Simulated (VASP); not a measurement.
# Si (P6_3/mmc) in VASP: a series of runs

The runs below take Si through single point, relaxation of shape and atoms at fixed volume, with PBE.

Program: VASP 6.6.1. These are calculated values, not measurements. Logs are shortened: lines on timing, memory, paths and dates and some standing lists are left out, and cuts for length are marked.

### 1 The crystal as given

It takes space group P6_3/mmc (No. 194, hexagonal). The conventional cell has a = 2.687 Å, b = 2.687 Å, c = 4.589 Å, α = 90.00°, β = 90.00°, γ = 120.00°. Si (site symmetry -6m2) is surrounded by 12 Si at 2.69 to 2.77 Å.

This isn't the form of Si at room conditions, which is diamond.

### 2 Single point, PBE

Input file INCAR:

```
PREC     = Accurate       # precision mode
ENCUT    = 520            # plane-wave cutoff, eV
EDIFF    = 1E-7           # SCF threshold, eV
ISMEAR   = 0              # smearing method
SIGMA    = 0.05           # smearing width, eV
LREAL    = False          # projectors in reciprocal space
LASPH    = True           # aspherical terms in the spheres
NELM     = 100            # most SCF steps
ALGO     = Normal         # electronic algorithm
ISIF     = 2              # what is computed and relaxed
LWAVE    = False          # write WAVECAR
LCHARG   = False          # write CHGCAR
GGA      = PE             # functional
NBANDS   = 11             # bands
```

Input file KPOINTS:

```
Automatic mesh
0
Gamma
  20 20 10
```

Input file POSCAR:

```
Si
1.0
    2.6874871735      0.0000000000      0.0000000000
   -1.3437435867      2.3274321646      0.0000000000
    0.0000000000      0.0000000000      4.5885665816
Si
2
Direct
    0.3333333333      0.6666666667      0.2500000000
    0.6666666667      0.3333333333      0.7500000000
```

Potentials or basis: VASP PAW PBE potentials, release 64 (Si).

Run with:

```bash
> cat potpaw_PBE.64/Si/POTCAR > POTCAR
> mpirun -np 1 vasp_std > vasp.out
```

OUTCAR:

```text
PREC = Accurate
   ENCUT = 520
   EDIFF = 1E-7
   ISMEAR = 0
   LREAL = False
   LASPH = True
   NELM = 100
   ISIF = 2
   GGA = PE

 ion  position               nearest neighbor table
   1  0.333  0.667  0.250-   2 2.77   2 2.77   2 2.77   2 2.77   2 2.77   2 2.77
   2  0.667  0.333  0.750-   1 2.77   1 2.77   1 2.77   1 2.77   1 2.77   1 2.77

  LATTYP: Found a hexagonal cell.
 ALAT       =     2.6874871735
 C/A-ratio  =     1.7073817605

  Lattice vectors:

 A1 = (   2.6874871735,   0.0000000000,   0.0000000000)
 A2 = (  -1.3437435867,   2.3274321646,   0.0000000000)
 A3 = (   0.0000000000,   0.0000000000,   4.5885665816)

Analysis of symmetry for initial positions (statically):
=====================================================================
 Subroutine PRICEL returns:
 Original cell was already a primitive cell.

 Routine SETGRP: Setting up the symmetry group for a
 hexagonal supercell.

 Subroutine GETGRP returns: Found 24 space group operations
 (whereof 12 operations were pure point group operations)
 out of a pool of 24 trial point group operations.

The static configuration has the point symmetry D_3d.
 The point group associated with its full space group is D_6h.

Analysis of symmetry for dynamics (positions and initial velocities):
=====================================================================
 Subroutine PRICEL returns:
 Original cell was already a primitive cell.

 Routine SETGRP: Setting up the symmetry group for a
 hexagonal supercell.

 Subroutine GETGRP returns: Found 24 space group operations
 (whereof 12 operations were pure point group operations)
 out of a pool of 24 trial point group operations.

The dynamic configuration has the point symmetry D_3d.
 The point group associated with its full space group is D_6h.

 Subroutine INISYM returns: Found 24 space group operations
 (whereof 12 operations are pure point group operations),
 and found     1 'primitive' translations

----------------------------------------------------------------------------------------

                                     Primitive cell

  volume of cell :      28.7012

  direct lattice vectors                    reciprocal lattice vectors
     2.687487174  0.000000000  0.000000000     0.372094799  0.214829032  0.000000000
    -1.343743587  2.327432165  0.000000000     0.000000000  0.429658065  0.000000000
     0.000000000  0.000000000  4.588566582     0.000000000  0.000000000  0.217932982

  length of vectors
     2.687487174  2.687487173  4.588566582     0.429658065  0.429658065  0.217932982

[... 91 lines left out ...]
   NELECT =       8.0000    total number of electrons
   NUPDOWN=      -1.0000    fix difference up-down
   EMIN   =  10.00;   EMAX   =-10.00  energy-range for DOS
   EFERMI =   0.00;   METHOD = LEGACY
   ISMEAR =     0;   SIGMA  =   0.05  broadening in eV -4-tet -1-fermi 0-gaus
   EFERMI_NEDOS =   21; number of points for ismear=-14 and -15
   IALGO  =     38    algorithm
   IMIX   =      4    mixing-type and parameters
     AMIX     =   0.40;   BMIX     =  1.00
     AMIX_MAG =   1.60;   BMIX_MAG =  1.00
  volume/ion in A,a.u.               =      14.35        96.84
  Fermi-wavevector in a.u.,A,eV,Ry     =   1.069395  2.020863 15.559689  1.143605
  Thomas-Fermi vector in A             =   2.205073
   LORBIT       =      0    0 simple, 1 ext, 2 COOP (PROOUT), +10 PAW based schemes
   GGA     = PE    functional components
   LHFCALC =     F    Hartree Fock is set to
   AEXX    =    0.0000 exact exchange contribution
   IVDW    =     0    specifies the selected vdW correction
   LEPSILON=     F    determine dielectric tensor
   LRPA    =     F    only Hartree local field effects (RPA)
 non-spin polarized calculation
 Gauss-broadening in eV      SIGMA  =   0.05
  energy-cutoff  :      520.00
  volume of cell :       28.70
 maximum number of plane-waves:       791
 NGX is ok and might be reduce to    20
   NGX =  9   NGY =  9   NGZ = 17

 number of electron       8.0000000 magnetization

 Free energy of the ion-electron system (eV)
  ---------------------------------------------------
  ext. energy  EPLUGINS =         0.00000000
  ---------------------------------------------------
  free energy    TOTEN  =        -9.83310773 eV

  energy without entropy =       -9.83197285  energy(sigma->0) =       -9.83254029

 E-fermi :  10.2774     XC(G=0): -11.2273

 val. band max:       10.2634792824   @ k =   0.4000   0.0500   0.2000
 cond. band min:      10.2816378056   @ k =   0.5000  -0.0000   0.0000
 fundamental gap:      0.0181585231
 Fermi energy:        10.2774264580

 k-point     1 :       0.0000    0.0000    0.0000
  band No.  band energies     occupation
      1      -4.2566      2.00000
      2       2.0148      2.00000
      3       3.0931      2.00000
      4      19.2279      0.00000
      5      19.2279      0.00000
      6      20.5096      0.00000
      7      20.5242      0.00000
      8      20.5242      0.00000
      9      21.0446      0.00000
     10      23.5890      0.00000
     11      24.1599      0.00000
[... 309 lines left out ...]
 k-point    24 :       0.2500    0.1000    0.0000
  band No.  band energies     occupation
      1      -1.6570      2.00000
      2       4.5677      2.00000
      3       5.5547      2.00000
      4       8.7078      2.00000
      5      12.4226      0.00000
      6      14.4872      0.00000
      7      15.5793      0.00000
      8      17.8014      0.00000
      9      19.9321      0.00000
     10      19.9927      0.00000
     11      23.5007      0.00000

 [... further k-points ...]

------------------------ aborting loop because EDIFF is reached ----------------------------------------

  FORCE on cell =-STRESS in cart. coord.  units (eV):
  Direction    XX          YY          ZZ          XY          YZ          ZX
  --------------------------------------------------------------------------------------
  -------------------------------------------------------------------------------------
  Total       -0.0040676     -0.0040676      0.0011519     -0.0000000     -0.0000000      0.0000000
  in kB       -0.2270649     -0.2270649      0.0643030     -0.0000000     -0.0000000      0.0000000
  external PRESSURE =      -0.1299423 kB  Pullay stress =       0.0000000 kB

 VOLUME and BASIS-vectors are now :
 -----------------------------------------------------------------------------
  energy-cutoff  :      520.00
  volume of cell :       28.70
      direct lattice vectors                 reciprocal lattice vectors
     2.687487174  0.000000000  0.000000000     0.372094799  0.214829032  0.000000000
    -1.343743587  2.327432165  0.000000000     0.000000000  0.429658065  0.000000000
     0.000000000  0.000000000  4.588566582     0.000000000  0.000000000  0.217932982

 POSITION                                       TOTAL-FORCE (eV/Angst)
 -----------------------------------------------------------------------------------
     -0.00000      1.55162      1.14714        -0.000000      0.000000      0.000000
      1.34374      0.77581      3.44142         0.000000     -0.000000      0.000000
 -----------------------------------------------------------------------------------
    total drift:                               -0.000000      0.000000     -0.000000

  FREE ENERGIE OF THE ION-ELECTRON SYSTEM (eV)
  ---------------------------------------------------
  free  energy   TOTEN  =        -9.8331077280 eV

  energy  without entropy=       -9.8319728451  energy(sigma->0) =       -9.83254029
```

OSZICAR:

```text
N       E                     dE             d eps       ncg     rms          rms(c)
DAV:   1     0.573941434513E+01    0.57394E+01   -0.35294E+03  5816   0.617E+02
DAV:   2    -0.943925782536E+01   -0.15179E+02   -0.14473E+02  7502   0.835E+01
DAV:   3    -0.987229083876E+01   -0.43303E+00   -0.43009E+00  7676   0.114E+01
DAV:   4    -0.987390815158E+01   -0.16173E-02   -0.16170E-02  7058   0.875E-01
DAV:   5    -0.987391419209E+01   -0.60405E-05   -0.60406E-05  7251   0.494E-02    0.383E+00
DAV:   6    -0.984786726960E+01    0.26047E-01   -0.77303E-03  6686   0.416E-01    0.212E+00
DAV:   7    -0.983320449641E+01    0.14663E-01   -0.14801E-02  6373   0.571E-01    0.149E-01
DAV:   8    -0.983310898946E+01    0.95507E-04   -0.19532E-04  8360   0.964E-02    0.180E-02
DAV:   9    -0.983310938871E+01   -0.39925E-06   -0.23333E-06  6920   0.902E-03    0.294E-03
DAV:  10    -0.983310797449E+01    0.14142E-05   -0.11522E-07  6333   0.182E-03    0.211E-03
DAV:  11    -0.983310773589E+01    0.23860E-06   -0.81427E-09  4113   0.606E-04    0.227E-04
DAV:  12    -0.983310772802E+01    0.78662E-08   -0.77652E-10  3915   0.201E-04
   1 F= -.98331077E+01 E0= -.98325403E+01  d E =-.113488E-02
```

stdout:

```text
POSCAR found type information on POSCAR Si
 POSCAR found :  1 types and       2 ions
 scaLAPACK will be used
 LDA part: xc-table for (Slater+PW92), standard interpolation
 POSCAR, INCAR and KPOINTS ok, starting setup
 FFT: planning ... GRIDC
 FFT: planning ... GRID_SOFT
 FFT: planning ... GRID
 WAVECAR not read
 entering main loop
```

Wall time 34 s (1 thread of AMD EPYC 9R45 (Zen 5), shared host); peak memory 0.15 GiB.

Results:

| Property | Result |
| --- | --- |
| Free energy | -9.8331 eV |
| Pressure | 0.0 GPa |
| Band gap on the k mesh | none (metal or under the smearing width) |

Levels at points of the mesh, in eV from the Fermi level:
```
           k point  band 1  band 2  band 3  band 4  band 5  band 6  band 7  band 8
(0.00, 0.00, 0.00)  -14.53   -8.26   -7.18    8.95    8.95   10.23   10.25   10.25
(0.50, 0.00, 0.00)   -8.21   -7.62   -1.99   -1.61   -1.57    0.00    3.77    5.94
(0.00, 0.00, 0.50)  -12.82  -12.82    0.45    0.45   10.24   10.24   10.24   10.24
(0.50, 0.00, 0.50)   -6.54   -6.54   -5.97   -5.97    5.25    5.25    5.57    5.57
```

(Part 1 of 3 ends here.)
